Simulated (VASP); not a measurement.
# Sn2Pt (Fm-3m) in VASP: further runs, part 2 of 2

VASP 6.6.1. Earlier steps stand in the parts before.

## (6) Relaxation of cell and atoms, PBEsol+D3(BJ)

This run uses another cell than the first one, of 22.10 Å³/atom.

INCAR reads:

```
SYSTEM = Sn2Pt
  PREC = Accurate
  ENCUT = 500
  EDIFF = 1E-7
  ISMEAR = 1
  SIGMA = 0.1
  LREAL = .False.
  LASPH = .True.
  NELM = 120
  ALGO = Normal
  ISIF = 3
  LWAVE = .False.
  LCHARG = .False.
  GGA = PS
  IVDW = 12
  IBRION = 2
  NSW = 80
  EDIFFG = -0.01
  GGA_COMPAT = .False.
  NELMIN = 4
```

KPOINTS reads:

```
regular mesh
0
Gamma
  7 7 7
  0 0 0
```

POSCAR reads:

```
Sn2Pt
1.0
    0.0000000000      3.2125000000      3.2125000000
    3.2125000000      0.0000000000      3.2125000000
    3.2125000000      3.2125000000      0.0000000000
Sn Pt
2 1
Direct
    0.2500000000      0.2500000000      0.2500000000
    0.7500000000      0.7500000000      0.7500000000
    0.0000000000      0.0000000000      0.0000000000
```

Potentials or basis: VASP PAW PBE potentials, release 64 (Sn_d, Pt).

The run is started by

```sh
cat potpaw_PBE.64/Sn_d/POTCAR potpaw_PBE.64/Pt/POTCAR > POTCAR
mpirun -np 1 vasp_std > vasp.out
```

Run time: 75 s. Hardware: 1 thread of Intel Xeon Platinum 8375C at 2.90GHz (Ice Lake), shared host; peak memory 0.23 GiB.

Results (log left out):

```yaml
Free_energy: -18.3462 eV
Relaxed_volume: 21.73 Å³/atom
Relaxed_cell: a = 4.518 Å, b = 4.518 Å, c = 4.518 Å, α = 60.00°, β = 60.00°, γ = 60.00°
Space_group_after_relaxing_to_0.1_Å: Fm-3m (No. 225)
Energy_gained_by_relaxing: 2.4 meV/atom
Ionic_steps: 3
Pressure_after_relaxing: 0.0 GPa
Band_gap_on_the_k_mesh: zero (bands 19 and 20 overlap by 3.44 eV)
Dispersion_energy_per_atom: -0.501 eV
```

Step by step:
| step | energy change (eV) | largest force (eV/Å) | pressure (GPa) | volume (Å³) |
| --- | --- | --- | --- | --- |
| 1 | 0.0000 | 0.0000 | -2.01 | 66.31 |
| 2 | 0.0069 | 0.0000 | 3.05 | 63.68 |
| 3 | -0.0072 | 0.0000 | -0.01 | 65.19 |

Final structure:
```
Sn Pt
1.0
     0.00000    3.19442    3.19442
     3.19442    0.00000    3.19442
     3.19442    3.19442    0.00000
Sn Pt
2 1
Direct
  0.25000 0.25000 0.25000
  0.75000 0.75000 0.75000
  0.00000 0.00000 0.00000
```

Levels at points of the mesh, in eV from the Fermi level:
| k point | band 17 | band 18 | band 19 | band 20 | band 21 | band 22 |
| --- | --- | --- | --- | --- | --- | --- |
| (0.00, 0.00, 0.00) | -2.90 | 2.39 | 2.39 | 2.39 | 2.68 | 2.68 |

Caveat: the PAW data sets were made with another functional, which shifts forces and pressure a little; spin-orbit coupling is left out, which moves the levels of the heavy elements.

## (7) Relaxation of cell and atoms, BLYP+D3(BJ)

This run uses another cell than the first one, of 22.10 Å³/atom.

INCAR reads:

```
AGGAC    = 1.0          
AGGAX    = 1.0          
ALDAC    = 0.0          
ALDAX    = 1.0          
ALGO     = Normal         # electronic algorithm
EDIFF    = 1E-7           # SCF threshold, eV
EDIFFG   = -0.01          # ionic threshold
ENCUT    = 500            # plane-wave cutoff, eV
GGA      = B5             # functional
GGA_COMPAT= False        
IBRION   = 2              # ionic algorithm
ISIF     = 3              # what is computed and relaxed
ISMEAR   = 1              # smearing method
IVDW     = 12             # dispersion correction
LASPH    = True           # aspherical terms in the spheres
LCHARG   = False          # write CHGCAR
LREAL    = False          # projectors in reciprocal space
LWAVE    = False          # write WAVECAR
NELM     = 120            # most SCF steps
NELMIN   = 4            
NSW      = 80             # ionic steps
PREC     = Accurate       # precision mode
SIGMA    = 0.1            # smearing width, eV
VDW_A1   = 0.4298       
VDW_A2   = 4.2359       
VDW_S6   = 1.0          
VDW_S8   = 2.6996
```

KPOINTS reads:

```
k-points
0
Gamma
  7 7 7
```

POSCAR is that of step 6.

The run is started by

```sh
cat potpaw_PBE.64/Sn_d/POTCAR potpaw_PBE.64/Pt/POTCAR > POTCAR
mpirun -np 1 vasp_std > vasp.out
```

Run time: 2 min. Hardware: 1 thread of Intel Xeon Platinum 8375C at 2.90GHz (Ice Lake), shared host; peak memory 0.24 GiB.

The run converged. Its results:

| Property | Result |
| --- | --- |
| Free energy | -15.6415 eV |
| Relaxed volume | 22.97 Å³/atom |
| Relaxed cell | a = 4.602 Å, b = 4.602 Å, c = 4.602 Å, α = 60.00°, β = 60.00°, γ = 60.00° |
| Space group after relaxing (to 0.1 Å) | Fm-3m (No. 225) |
| Energy gained by relaxing | 11.2 meV/atom |
| Ionic steps | 3 |
| Pressure after relaxing | 0.0 GPa |
| Band gap on the k mesh | zero (bands 19 and 20 overlap by 3.56 eV) |
| Dispersion energy per atom | -1.116 eV |

The path:
```tsv
step	energy change (eV)	largest force (eV/Å)	pressure (GPa)	volume (Å³)
1	0.0000	0.0000	4.29	66.31
2	0.0095	0.0000	-3.98	72.15
3	-0.0336	0.0000	-0.01	68.92
```

Final structure:
```
Sn Pt
1.0
     0.00000    3.25420    3.25420
     3.25420    0.00000    3.25420
     3.25420    3.25420    0.00000
Sn Pt
2 1
Direct
  0.25000 0.25000 0.25000
  0.75000 0.75000 0.75000
  0.00000 0.00000 0.00000
```

Levels at points of the mesh, in eV from the Fermi level:
| k point | band 17 | band 18 | band 19 | band 20 | band 21 | band 22 |
| --- | --- | --- | --- | --- | --- | --- |
| (0.00, 0.00, 0.00) | -3.39 | 2.21 | 2.21 | 2.21 | 2.59 | 2.59 |

Caveat: the dispersion term is far too large for a dense solid, which distorts pressure and volume; the PAW data sets were made with another functional, which shifts forces and pressure a little; spin-orbit coupling is left out, which moves the levels of the heavy elements. Zero-point motion and thermal expansion aren't in these numbers.

## (8) Overview

| task | level | cell | gap on the mesh (eV) | pressure (GPa) | relaxed volume (Å³/atom) |
| --- | --- | --- | --- | --- | --- |
| single point | PBEsol+D3(BJ) | a = 4.518 Å, angles 60.0°, 3 atoms | none | 0.0 | - |
| single point | PBEsol | a = 4.564 Å, angles 60.0°, 3 atoms | none | 0.0 | - |
| single point | BLYP+D3(BJ) | a = 4.596 Å, angles 60.0°, 3 atoms | none | 0.3 | - |
| relaxation of cell and atoms | PBEsol | relaxed from a = 4.543 Å, angles 60.0°, 3 atoms | none | 0.0 | 22.41 |
| relaxation of cell and atoms | PBEsol+D3(BJ) | relaxed from a = 4.543 Å, angles 60.0°, 3 atoms | none | 0.0 | 21.73 |
| relaxation of cell and atoms | BLYP+D3(BJ) | relaxed from a = 4.543 Å, angles 60.0°, 3 atoms | none | 0.0 | 22.97 |

Alike in all rows: potentials or basis VASP PAW PBE potentials, release 64 (Sn_d, Pt); no spin polarisation; k mesh 7 × 7 × 7; cutoff (eV) 500; smearing methfessel-paxton 0.1 eV.

Caveats: the PAW data sets were made with another functional, which shifts forces and pressure a little; spin-orbit coupling is left out, which moves the levels of the heavy elements; the dispersion term is far too large for a dense solid, which distorts pressure and volume (at least some runs).

Total energies depend on the potentials used, so only differences within one code and one set of settings carry meaning.
